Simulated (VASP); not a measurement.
# Ca2AsI (R-3m) in VASP: notebook

One crystal, Ca2AsI, is run at these levels: PBEsol; tasks: single point.

Program: VASP 6.6.1. These are calculated values, not measurements. Logs are shortened: lines on timing, memory, paths and dates and some standing lists are left out, and cuts for length are marked.

**1. The crystal as given**

It takes space group R-3m (No. 166, trigonal). Conventional cell: a = 4.397 Å, b = 4.397 Å, c = 22.290 Å, α = 90.00°, β = 90.00°, γ = 120.00°. Around Ca (site symmetry 3m) lie 3 As at 2.92 Å. Around As (site symmetry -3m) lie 6 Ca at 2.92 Å. Around I (site symmetry -3m) lie 6 Ca at 3.41 Å.

**2. Single point, PBEsol**

Contents of INCAR:

```
SYSTEM = Ca2AsI
PREC = Accurate
ENCUT = 520
EDIFF = 1E-7
ISMEAR = 0
SIGMA = 0.05
LREAL = .FALSE.
LASPH = .TRUE.
NELM = 100
ALGO = Fast
ISIF = 2
LWAVE = .FALSE.
LCHARG = .FALSE.
GGA = PS
NBANDS = 24
```

Contents of KPOINTS:

```
regular mesh
0
G
  9 9 9
  0 0 0
```

Contents of POSCAR:

```
Ca2AsI
1.0
    2.1984991988      1.2693041043      7.4300000000
   -2.1984991988      1.2693041043      7.4300000000
    0.0000000000     -2.5386082085      7.4300000000
Ca As I
2 1 1
Direct
    0.2313000000      0.2313000000      0.2313000000
    0.7687000000      0.7687000000      0.7687000000
    0.5000000000      0.5000000000      0.5000000000
    0.0000000000      0.0000000000      0.0000000000
```

Potentials or basis: VASP PAW PBE potentials, release 64 (Ca_sv, As, I).

Launch:

```sh
> cat potpaw_PBE.64/Ca_sv/POTCAR potpaw_PBE.64/As/POTCAR potpaw_PBE.64/I/POTCAR > POTCAR
> mpirun -np 1 vasp_std > vasp.out
```

OUTCAR:

```text
SYSTEM = Ca2AsI
   PREC = Accurate
   ENCUT = 520
   EDIFF = 1E-7
   ISMEAR = 0
   LREAL = .FALSE.
   LASPH = .TRUE.
   NELM = 100
   ISIF = 2
   GGA = PS

 ion  position               nearest neighbor table
   1  0.231  0.231  0.231-   3 2.92   3 2.92   3 2.92
   2  0.769  0.769  0.769-   3 2.92   3 2.92   3 2.92
   3  0.500  0.500  0.500-   1 2.92   1 2.92   2 2.92   2 2.92   1 2.92   2 2.92
   4  0.000  0.000  0.000-

  LATTYP: Found a trigonal (rhomboedric) cell.
 ALAT       =     7.8517152035
 COS(alpha) =     0.8431972980

  Lattice vectors:

 A1 = (   2.1984991988,   1.2693041043,   7.4300000000)
 A2 = (  -2.1984991988,   1.2693041043,   7.4300000000)
 A3 = (   0.0000000000,  -2.5386082085,   7.4300000000)

Analysis of symmetry for initial positions (statically):
=====================================================================
 Subroutine PRICEL returns:
 Original cell was already a primitive cell.

 Routine SETGRP: Setting up the symmetry group for a
 trigonal (rhombohedral) supercell.

 Subroutine GETGRP returns: Found 12 space group operations
 (whereof 12 operations were pure point group operations)
 out of a pool of 12 trial point group operations.

The static configuration has the point symmetry D_3d.

Analysis of symmetry for dynamics (positions and initial velocities):
=====================================================================
 Subroutine PRICEL returns:
 Original cell was already a primitive cell.

 Routine SETGRP: Setting up the symmetry group for a
 trigonal (rhombohedral) supercell.

 Subroutine GETGRP returns: Found 12 space group operations
 (whereof 12 operations were pure point group operations)
 out of a pool of 12 trial point group operations.

The dynamic configuration has the point symmetry D_3d.

 Subroutine INISYM returns: Found 12 space group operations
 (whereof 12 operations are pure point group operations),
 and found     1 'primitive' translations

----------------------------------------------------------------------------------------

                                     Primitive cell

  volume of cell :     124.4033

[... 88 lines left out ...]
   LSORBIT =      F    spin-orbit coupling
   LASPH  =      T    aspherical Exc in radial PAW
   ENCUT  =  520.0 eV  38.22 Ry    6.18 a.u.  14.60 14.60 14.60*2*pi/ulx,y,z
   NELM   =    100;   NELMIN=  2; NELMDL= -5     # of ELM steps
   EDIFF  = 0.1E-06   stopping-criterion for ELM
   LREAL  =      F    real-space projection
   EDIFFG = 0.1E-05   stopping-criterion for IOM
   NSW    =      0    number of steps for IOM
   IBRION =     -1    ionic relax: 0-MD 1-quasi-New 2-CG
   NFREE  =      0    steps in history (QN), initial steepest desc. (CG)
   ISIF   =      2    stress and relaxation
   ISYM   =      2    0-nonsym 1-usesym 2-fastsym
   POTIM  = 0.5000    time-step for ionic-motion
   TEBEG  =    0.0;   TEEND  =   0.0 temperature during run
   PSTRESS=    0.0 pullay stress
   NELECT =      32.0000    total number of electrons
   NUPDOWN=      -1.0000    fix difference up-down
   EMIN   =  10.00;   EMAX   =-10.00  energy-range for DOS
   EFERMI =   0.00;   METHOD = LEGACY
   ISMEAR =     0;   SIGMA  =   0.05  broadening in eV -4-tet -1-fermi 0-gaus
   EFERMI_NEDOS =   21; number of points for ismear=-14 and -15
   IALGO  =     68    algorithm
   IMIX   =      4    mixing-type and parameters
     AMIX     =   0.40;   BMIX     =  1.00
     AMIX_MAG =   1.60;   BMIX_MAG =  1.00
  volume/ion in A,a.u.               =      31.10       209.88
  Fermi-wavevector in a.u.,A,eV,Ry     =   1.041152  1.967492 14.748681  1.083997
  Thomas-Fermi vector in A             =   2.175760
   LORBIT       =      0    0 simple, 1 ext, 2 COOP (PROOUT), +10 PAW based schemes
   GGA     = PS    functional components
   LHFCALC =     F    Hartree Fock is set to
   AEXX    =    0.0000 exact exchange contribution
   IVDW    =     0    specifies the selected vdW correction
   LEPSILON=     F    determine dielectric tensor
   LRPA    =     F    only Hartree local field effects (RPA)
 non-spin polarized calculation
 RMM-DIIS sequential band-by-band and
 Gauss-broadening in eV      SIGMA  =   0.05
  energy-cutoff  :      520.00
  volume of cell :      124.40
 maximum number of plane-waves:      3364
   NGX = 29   NGY = 29   NGZ = 29

 number of electron      31.9999999 magnetization

 Free energy of the ion-electron system (eV)
  ---------------------------------------------------
  ext. energy  EPLUGINS =         0.00000000
  ---------------------------------------------------
  free energy    TOTEN  =       -16.79155256 eV

  energy without entropy =      -16.79155256  energy(sigma->0) =      -16.79155256

 E-fermi :   3.3235     XC(G=0):  -8.8105

 val. band max:        3.0779663255   @ k =   0.0000   0.0000   0.0000
 cond. band min:       4.5848649707   @ k =  -0.4444  -0.4444   0.1111
 fundamental gap:      1.5068986453
 Fermi energy:         3.3234763136

 k-point     1 :       0.0000    0.0000    0.0000
  band No.  band energies     occupation
      1     -37.1629      2.00000
      2     -37.1531      2.00000
      3     -18.3564      2.00000
      4     -18.2623      2.00000
      5     -18.2366      2.00000
      6     -18.2366      2.00000
[... 637 lines left out ...]
     23       7.7877      0.00000
     24       8.0455      0.00000

 [... further k-points ...]

------------------------ aborting loop because EDIFF is reached ----------------------------------------

  FORCE on cell =-STRESS in cart. coord.  units (eV):
  Direction    XX          YY          ZZ          XY          YZ          ZX
  --------------------------------------------------------------------------------------
  -------------------------------------------------------------------------------------
  Total       -1.0966205     -1.0966205     -0.8210232      0.0000000     -0.0000000      0.0000000
  in kB      -14.1232575    -14.1232575    -10.5738693      0.0000000     -0.0000000      0.0000000
  external PRESSURE =     -12.9401281 kB  Pullay stress =       0.0000000 kB

 VOLUME and BASIS-vectors are now :
 -----------------------------------------------------------------------------
  energy-cutoff  :      520.00
  volume of cell :      124.40
      direct lattice vectors                 reciprocal lattice vectors
     2.198499199  1.269304104  7.430000000     0.227427875  0.131305545  0.044863167
    -2.198499199  1.269304104  7.430000000    -0.227427875  0.131305545  0.044863167
     0.000000000 -2.538608208  7.430000000     0.000000000 -0.262611089  0.044863167

 POSITION                                       TOTAL-FORCE (eV/Angst)
 -----------------------------------------------------------------------------------
      0.00000      0.00000      5.15568         0.000000     -0.000000     -0.027142
      0.00000      0.00000     17.13432         0.000000      0.000000      0.027142
      0.00000      0.00000     11.14500         0.000000     -0.000000     -0.000000
      0.00000      0.00000      0.00000         0.000000      0.000000      0.000000
 -----------------------------------------------------------------------------------
    total drift:                                0.000000     -0.000000      0.000000

  FREE ENERGIE OF THE ION-ELECTRON SYSTEM (eV)
  ---------------------------------------------------
  free  energy   TOTEN  =       -16.7915525574 eV

  energy  without entropy=      -16.7915525574  energy(sigma->0) =      -16.79155256
```

stdout:

```text
POSCAR found type information on POSCAR CaAsI
[... 41 lines left out ...]
 num prob  num prob  num prob  num prob  num prob  num prob  num prob  num prob  num prob  num prob  num prob  num prob  num prob  num prob  num prob  num prob  num prob  num prob  num prob  num prob  num prob  num prob  num prob  num prob  num prob  num prob  num prob  num prob  num prob  num prob  num prob  num prob  num prob  num prob  num prob  num prob  num prob  num prob  num prob  num prob  num prob  num prob  num prob  num prob  num prob  num prob  num prob  num prob  num prob  num prob  num prob  num prob  num prob  num prob  num prob  num prob  num prob  num prob  num prob  num prob  num prob  num prob  num prob  num prob  num prob  num prob  num prob  num prob  num prob  num prob  num prob  num prob  num prob  num prob  num prob  num prob  num prob  num prob  num prob  num prob RMM:  28    -0.167915525574E+02   -0.38668E-07   -0.31722E-07  4606   0.250E-03
```

Run time: 15 min. Hardware: 1 thread of Intel Xeon 6975P-C (Granite Rapids), shared host; peak memory 0.68 GiB.

Results:

| Quantity | Value |
| --- | --- |
| Free energy | -16.7916 eV |
| Pressure | -1.3 GPa |
| Largest force | 0.027 eV/Å |
| Band gap on the k mesh | 1.51 eV, indirect (least direct gap 1.81 eV) |

Forces in eV/Å, atoms in the order of the input:
```
Ca   0.000  0.000 -0.027
Ca   0.000  0.000  0.027
As   0.000  0.000  0.000
I    0.000  0.000  0.000
```

Stress tensor (GPa, compression positive):
```
-1.41  0.00  0.00
 0.00 -1.41  0.00
 0.00  0.00 -1.06
```

Caveat: the PAW data sets were made with another functional, which shifts forces and pressure a little; spin-orbit coupling is left out, which moves the levels of the heavy elements; an odd mesh through Γ misses points on the zone boundary, where band edges often lie.

**3. Single point, PBEsol**

Contents of INCAR:

```
ALGO     = Fast           # electronic algorithm
EDIFF    = 1E-6           # SCF threshold, eV
ENCUT    = 520            # plane-wave cutoff, eV
GGA      = PS             # functional
ISIF     = 2              # what is computed and relaxed
ISMEAR   = 0              # smearing method
LASPH    = True           # aspherical terms in the spheres
LCHARG   = False          # write CHGCAR
LREAL    = False          # projectors in reciprocal space
LWAVE    = False          # write WAVECAR
NBANDS   = 24             # bands
NELM     = 100            # most SCF steps
PREC     = Accurate       # precision mode
SIGMA    = 0.05           # smearing width, eV
```

Contents of KPOINTS:

```
k-points
0
Gamma
  9 9 9
```

POSCAR is that of step 2.

Potentials or basis: VASP PAW PBE potentials, release 64 (Ca_sv, As, I).

Launch:

```sh
> cat potpaw_PBE.64/Ca_sv/POTCAR potpaw_PBE.64/As/POTCAR potpaw_PBE.64/I/POTCAR > POTCAR
> mpirun -np 1 vasp_std > vasp.out
```

Run time: 9.5 min. Hardware: 1 thread of Intel Xeon 6975P-C (Granite Rapids), shared host; peak memory 0.68 GiB.

It converged, with:

* Free energy: -16.7916 eV
* Pressure: -1.3 GPa
* Largest force: 0.029 eV/Å
* Band gap on the k mesh: 1.51 eV, indirect (least direct gap 1.81 eV)

Forces in eV/Å, atoms in the order of the input:
```
Ca   0.000  0.000 -0.029
Ca   0.000  0.000  0.029
As   0.000  0.000  0.000
I    0.000  0.000  0.000
```

Stress tensor (GPa, compression positive):
```
-1.42  0.00  0.00
 0.00 -1.42  0.00
 0.00  0.00 -1.07
```

Levels at points of the mesh, in eV from the valence-band top:
| k point | band 12 | band 13 | band 14 | band 15 | band 16 | band 17 | band 18 | band 19 | band 20 | band 21 |
| --- | --- | --- | --- | --- | --- | --- | --- | --- | --- | --- |
| (0.00, 0.00, 0.00) | -2.43 | -2.43 | -0.51 | 0.00 | 0.00 | 2.05 | 2.95 | 2.95 | 3.08 | 3.64 |

Caveat: the PAW data sets were made with another functional, which shifts forces and pressure a little; spin-orbit coupling is left out, which moves the levels of the heavy elements; an odd mesh through Γ misses points on the zone boundary, where band edges often lie.
